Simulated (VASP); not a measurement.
# ZnAu (Pm-3m) in VASP: single point with r2SCAN

Aim: the single point of ZnAu with r2SCAN.

Program: VASP 6.6.1. These are calculated values, not measurements. Logs are shortened: lines on timing, memory, paths and dates and some standing lists are left out, and cuts for length are marked.

## 1. The crystal as given

Symmetry: Pm-3m, No. 221, cubic system. Conventional cell: a = 3.149 Å, b = 3.149 Å, c = 3.149 Å, α = 90.00°, β = 90.00°, γ = 90.00°. Zn (site symmetry m-3m) is surrounded by 8 Au at 2.73 Å. Au (site symmetry m-3m) has 8 Zn at 2.73 Å as nearest neighbours.

## 2. Single point, r2SCAN

Contents of POSCAR:

```
ZnAu
1.0
    3.1485421731      0.0000000000      0.0000000000
    0.0000000000      3.1485421731      0.0000000000
    0.0000000000      0.0000000000      3.1485421731
Zn Au
1 1
Direct
    0.5000000000      0.5000000000      0.5000000000
    0.0000000000      0.0000000000      0.0000000000
```

Contents of INCAR.step1:

```
SYSTEM = ZnAu
PREC = Accurate
ENCUT = 520
ISMEAR = 0
SIGMA = 0.1
LREAL = .FALSE.
LASPH = .TRUE.
NELM = 60
NBANDS = 18
GGA = PE
ALGO = Normal
EDIFF = 1E-4
LWAVE = .TRUE.
LCHARG = .FALSE.
```

Contents of INCAR.step2:

```
SYSTEM = ZnAu
PREC = Accurate
ENCUT = 520
EDIFF = 1E-6
ISMEAR = 0
SIGMA = 0.1
LREAL = .FALSE.
LASPH = .TRUE.
NELM = 60
ALGO = Normal
ISIF = 2
LWAVE = .FALSE.
LCHARG = .FALSE.
METAGGA = R2SCAN
LMIXTAU = .TRUE.
NBANDS = 18
ISTART = 1
```

Contents of KPOINTS:

```
Automatic mesh
0
G
  12 12 12
  0 0 0
```

Potentials or basis: VASP PAW PBE potentials, release 64 (Zn, Au).

Command:

```sh
$ cat potpaw_PBE.64/Zn/POTCAR potpaw_PBE.64/Au/POTCAR > POTCAR
$ cp INCAR.step1 INCAR
$ mpirun -np 1 vasp_std > vasp.out
$ cp INCAR.step2 INCAR
$ mpirun -np 1 vasp_std > vasp.out
```

OUTCAR:

```text
SYSTEM = ZnAu
   PREC = Accurate
   ENCUT = 520
   EDIFF = 1E-6
   ISMEAR = 0
   LREAL = .FALSE.
   LASPH = .TRUE.
   NELM = 60
   ISIF = 2
   METAGGA = R2SCAN
   ISTART = 1

 ion  position               nearest neighbor table
   1  0.500  0.500  0.500-   2 2.73   2 2.73   2 2.73   2 2.73   2 2.73   2 2.73   2 2.73   2 2.73

   2  0.000  0.000  0.000-   1 2.73   1 2.73   1 2.73   1 2.73   1 2.73   1 2.73   1 2.73   1 2.73

  LATTYP: Found a simple cubic cell.
 ALAT       =     3.1485421731

  Lattice vectors:

 A1 = (   3.1485421731,   0.0000000000,   0.0000000000)
 A2 = (   0.0000000000,   3.1485421731,   0.0000000000)
 A3 = (   0.0000000000,   0.0000000000,   3.1485421731)

Analysis of symmetry for initial positions (statically):
=====================================================================
 Subroutine PRICEL returns:
 Original cell was already a primitive cell.

 Routine SETGRP: Setting up the symmetry group for a
 simple cubic supercell.

 Subroutine GETGRP returns: Found 48 space group operations
 (whereof 48 operations were pure point group operations)
 out of a pool of 48 trial point group operations.

The static configuration has the point symmetry O_h .

Analysis of symmetry for dynamics (positions and initial velocities):
=====================================================================
 Subroutine PRICEL returns:
 Original cell was already a primitive cell.

 Routine SETGRP: Setting up the symmetry group for a
 simple cubic supercell.

 Subroutine GETGRP returns: Found 48 space group operations
 (whereof 48 operations were pure point group operations)
 out of a pool of 48 trial point group operations.

The dynamic configuration has the point symmetry O_h .

 Subroutine INISYM returns: Found 48 space group operations
 (whereof 48 operations are pure point group operations),
 and found     1 'primitive' translations

----------------------------------------------------------------------------------------

                                     Primitive cell

  volume of cell :      31.2125

  direct lattice vectors                    reciprocal lattice vectors
     3.148542173  0.000000000  0.000000000     0.317607307  0.000000000  0.000000000
     0.000000000  3.148542173  0.000000000     0.000000000  0.317607307  0.000000000
     0.000000000  0.000000000  3.148542173     0.000000000  0.000000000  0.317607307

  length of vectors
     3.148542173  3.148542173  3.148542173     0.317607307  0.317607307  0.317607307

  position of ions in fractional coordinates (direct lattice)
     0.500000000  0.500000000  0.500000000
     0.000000000  0.000000000  0.000000000

  ion indices of the primitive-cell ions
   primitive index   ion index
                 1           1
                 2           2

----------------------------------------------------------------------------------------

 KPOINTS: Automatic mesh

Automatic generation of k-mesh.
 Grid dimensions read from file:
 generate k-points for:   12   12   12

 Generating k-lattice:

  Cartesian coordinates                     Fractional coordinates (reciprocal lattice)
     0.026467276  0.000000000  0.000000000     0.083333333  0.000000000  0.000000000
     0.000000000  0.026467276  0.000000000     0.000000000  0.083333333  0.000000000
     0.000000000  0.000000000  0.026467276     0.000000000  0.000000000  0.083333333

  Length of vectors
     0.026467276  0.026467276  0.026467276

  Shift w.r.t. Gamma in fractional coordinates (k-lattice)
     0.000000000  0.000000000  0.000000000

 Subroutine IBZKPT returns following result:
 ===========================================

 Found     84 irreducible k-points:

 Following reciprocal coordinates:
            Coordinates               Weight
  0.000000  0.000000  0.000000      1.000000
  0.083333  0.000000  0.000000      6.000000
  0.166667  0.000000  0.000000      6.000000
  0.250000  0.000000  0.000000      6.000000
  0.333333  0.000000  0.000000      6.000000
  0.416667  0.000000  0.000000      6.000000
[... 16 lines left out ...]
  0.333333  0.333333  0.000000     12.000000
  0.416667  0.333333  0.000000     24.000000
 [... further k-points ...]
   k-points           NKPTS =     84   k-points in BZ     NKDIM =     84   number of bands    NBANDS=     18
   number of dos      NEDOS =    301   number of ions     NIONS =      2
   total plane-waves  NPLWV =  13824
   dimension x,y,z NGX =    24 NGY =   24 NGZ =   24
   dimension x,y,z NGXF=    48 NGYF=   48 NGZF=   48
   ions per type =               1   1
   NGX,Y,Z   is equivalent  to a cutoff of  12.67, 12.67, 12.67 a.u.
   NGXF,Y,Z  is equivalent  to a cutoff of  25.34, 25.34, 25.34 a.u.
 SYSTEM =  ZnAu
   PREC   = accura    normal or accurate (medium, high low for compatibility)
   ISTART =      1    job   : 0-new  1-cont  2-samecut
   ICHARG =      0    charge: 1-file 2-atom 10-const
   ISPIN  =      1    spin polarized calculation?
   LNONCOLLINEAR =      F non collinear calculations
   LSORBIT =      F    spin-orbit coupling
   LASPH  =      T    aspherical Exc in radial PAW
   ENCUT  =  520.0 eV  38.22 Ry    6.18 a.u.   5.85  5.85  5.85*2*pi/ulx,y,z
   NELM   =     60;   NELMIN=  2; NELMDL=  0     # of ELM steps
   EDIFF  = 0.1E-05   stopping-criterion for ELM
   LREAL  =      F    real-space projection
   EDIFFG = 0.1E-04   stopping-criterion for IOM
   NSW    =      0    number of steps for IOM
   IBRION =     -1    ionic relax: 0-MD 1-quasi-New 2-CG
   NFREE  =      0    steps in history (QN), initial steepest desc. (CG)
   ISIF   =      2    stress and relaxation
   ISYM   =      2    0-nonsym 1-usesym 2-fastsym
   POTIM  = 0.5000    time-step for ionic-motion
   TEBEG  =    0.0;   TEEND  =   0.0 temperature during run
   PSTRESS=    0.0 pullay stress
   NELECT =      23.0000    total number of electrons
   NUPDOWN=      -1.0000    fix difference up-down
   EMIN   =  10.00;   EMAX   =-10.00  energy-range for DOS
   EFERMI =   0.00;   METHOD = LEGACY
   ISMEAR =     0;   SIGMA  =   0.10  broadening in eV -4-tet -1-fermi 0-gaus
   EFERMI_NEDOS =   21; number of points for ismear=-14 and -15
   IALGO  =     38    algorithm
   IMIX   =      4    mixing-type and parameters
     AMIX     =   0.40;   BMIX     =  1.00
     AMIX_MAG =   1.60;   BMIX_MAG =  1.00
  volume/ion in A,a.u.               =      15.61       105.32
  Fermi-wavevector in a.u.,A,eV,Ry     =   1.478681  2.794303 29.749119  2.186499
  Thomas-Fermi vector in A             =   2.592932
   LORBIT       =      0    0 simple, 1 ext, 2 COOP (PROOUT), +10 PAW based schemes
   METAGGA = R2SCAN    functional components
   LHFCALC =     F    Hartree Fock is set to
   AEXX    =    0.0000 exact exchange contribution
   IVDW    =     0    specifies the selected vdW correction
   LEPSILON=     F    determine dielectric tensor
   LRPA    =     F    only Hartree local field effects (RPA)
 non-spin polarized calculation
 Gauss-broadening in eV      SIGMA  =   0.10
  energy-cutoff  :      520.00
  volume of cell :       31.21
 maximum number of plane-waves:       866
 NGX is ok and might be reduce to    24
   NGX = 11   NGY = 11   NGZ = 11

 number of electron      23.0000002 magnetization

 Free energy of the ion-electron system (eV)
  ---------------------------------------------------
  ext. energy  EPLUGINS =         0.00000000
  ---------------------------------------------------
  free energy    TOTEN  =       -59.93983297 eV

  energy without entropy =      -59.93774780  energy(sigma->0) =      -59.93879039

 E-fermi :   7.0421     XC(G=0): -13.4166

 val. band max:        6.8931735170   @ k =   0.4167   0.4167   0.1667
 cond. band min:       7.0591275800   @ k =   0.5000   0.4167   0.2500
 fundamental gap:      0.1659540630
 Fermi energy:         7.0421398365

 k-point     1 :       0.0000    0.0000    0.0000
  band No.  band energies     occupation
      1      -4.0434      2.00000
      2      -1.5343      2.00000
      3      -1.5343      2.00000
      4      -0.8282      2.00000
      5      -0.8282      2.00000
      6      -0.8282      2.00000
[... 10 lines left out ...]
     17      19.4838      0.00000
     18      26.1328      0.00000

 k-point     2 :       0.0833    0.0000    0.0000
  band No.  band energies     occupation
      1      -3.9148      2.00000
      2      -1.5066      2.00000
      3      -1.4967      2.00000
      4      -0.8296      2.00000
      5      -0.8296      2.00000
      6      -0.8178      2.00000
[... 10 lines left out ...]
     17      20.1081      0.00000
     18      25.9852      0.00000

 k-point     3 :       0.1667    0.0000    0.0000
  band No.  band energies     occupation
      1      -3.5369      2.00000
      2      -1.4281      2.00000
      3      -1.3950      2.00000
      4      -0.8328      2.00000
      5      -0.8328      2.00000
      6      -0.7890      2.00000
[... 10 lines left out ...]
     17      22.0062      0.00000
     18      25.5906      0.00000

 k-point     4 :       0.2500    0.0000    0.0000
  band No.  band energies     occupation
      1      -2.9374      2.00000
      2      -1.3136      2.00000
      3      -1.2584      2.00000
      4      -0.8352      2.00000
      5      -0.8352      2.00000
      6      -0.7489      2.00000
[... 375 lines left out ...]
      4      -0.9471      2.00000
      5      -0.7743      2.00000
      6       0.4070      2.00000
[... 10 lines left out ...]
     17      20.2484      0.00000
     18      21.7173      0.00000

 k-point    23 :       0.3333    0.3333    0.0000
  band No.  band energies     occupation
      1      -1.6851      2.00000
      2      -1.3534      2.00000
      3      -1.0770      2.00000
      4      -0.9221      2.00000
      5      -0.7429      2.00000
      6      -0.0111      2.00000
[... 10 lines left out ...]
     17      21.6437      0.00000
     18      22.0423      0.00000

 k-point    24 :       0.4167    0.3333    0.0000
  band No.  band energies     occupation
      1      -1.6375      2.00000
      2      -1.4439      2.00000
      3      -1.0980      2.00000
      4      -1.0104      2.00000
      5      -0.6577      2.00000
      6       0.2163      2.00000
[... 10 lines left out ...]
     17      21.1775      0.00000
     18      21.6360      0.00000

 [... further k-points ...]

------------------------ aborting loop because EDIFF is reached ----------------------------------------

  FORCE on cell =-STRESS in cart. coord.  units (eV):
  Direction    XX          YY          ZZ          XY          YZ          ZX
  --------------------------------------------------------------------------------------
  -------------------------------------------------------------------------------------
  Total        0.0634486      0.0634486      0.0634486      0.0000000      0.0000000     -0.0000000
  in kB        3.2568967      3.2568967      3.2568967      0.0000000      0.0000000     -0.0000000
  external PRESSURE =       3.2568967 kB  Pullay stress =       0.0000000 kB

 VOLUME and BASIS-vectors are now :
 -----------------------------------------------------------------------------
  energy-cutoff  :      520.00
  volume of cell :       31.21
      direct lattice vectors                 reciprocal lattice vectors
     3.148542173  0.000000000  0.000000000     0.317607307  0.000000000  0.000000000
     0.000000000  3.148542173  0.000000000     0.000000000  0.317607307  0.000000000
     0.000000000  0.000000000  3.148542173     0.000000000  0.000000000  0.317607307

 POSITION                                       TOTAL-FORCE (eV/Angst)
 -----------------------------------------------------------------------------------
      1.57427      1.57427      1.57427         0.000000      0.000000      0.000000
      0.00000      0.00000      0.00000         0.000000      0.000000      0.000000
 -----------------------------------------------------------------------------------
    total drift:                                0.000000      0.000000     -0.000000

  FREE ENERGIE OF THE ION-ELECTRON SYSTEM (eV)
  ---------------------------------------------------
  free  energy   TOTEN  =       -59.9398329733 eV

  energy  without entropy=      -59.9377478049  energy(sigma->0) =      -59.93879039
```

It took 1.7 min on 1 thread of AMD EPYC 9R14 (Zen 4), shared host; peak memory 0.15 GiB.

Results:

```yaml
Free_energy: -59.9398 eV
Pressure: 0.3 GPa
Band_gap_on_the_k_mesh: none (metal or under the smearing width)
```

Levels at points of the mesh, in eV from the Fermi level:
| k point | band 9 | band 10 | band 11 | band 12 | band 13 | band 14 |
| --- | --- | --- | --- | --- | --- | --- |
| (0.00, 0.00, 0.00) | -4.07 | -4.07 | -4.07 | 5.20 | 5.20 | 5.20 |
| (0.50, 0.00, 0.00) | -5.28 | -5.28 | -4.23 | -2.63 | 10.72 | 11.46 |
| (0.50, 0.50, 0.00) | -4.44 | -3.48 | -2.11 | -2.11 | 0.73 | 2.67 |
| (0.50, 0.50, 0.50) | -3.42 | -3.42 | 1.71 | 3.67 | 3.78 | 3.78 |

Caveat: the PAW data sets were made with another functional, which shifts forces and pressure a little.
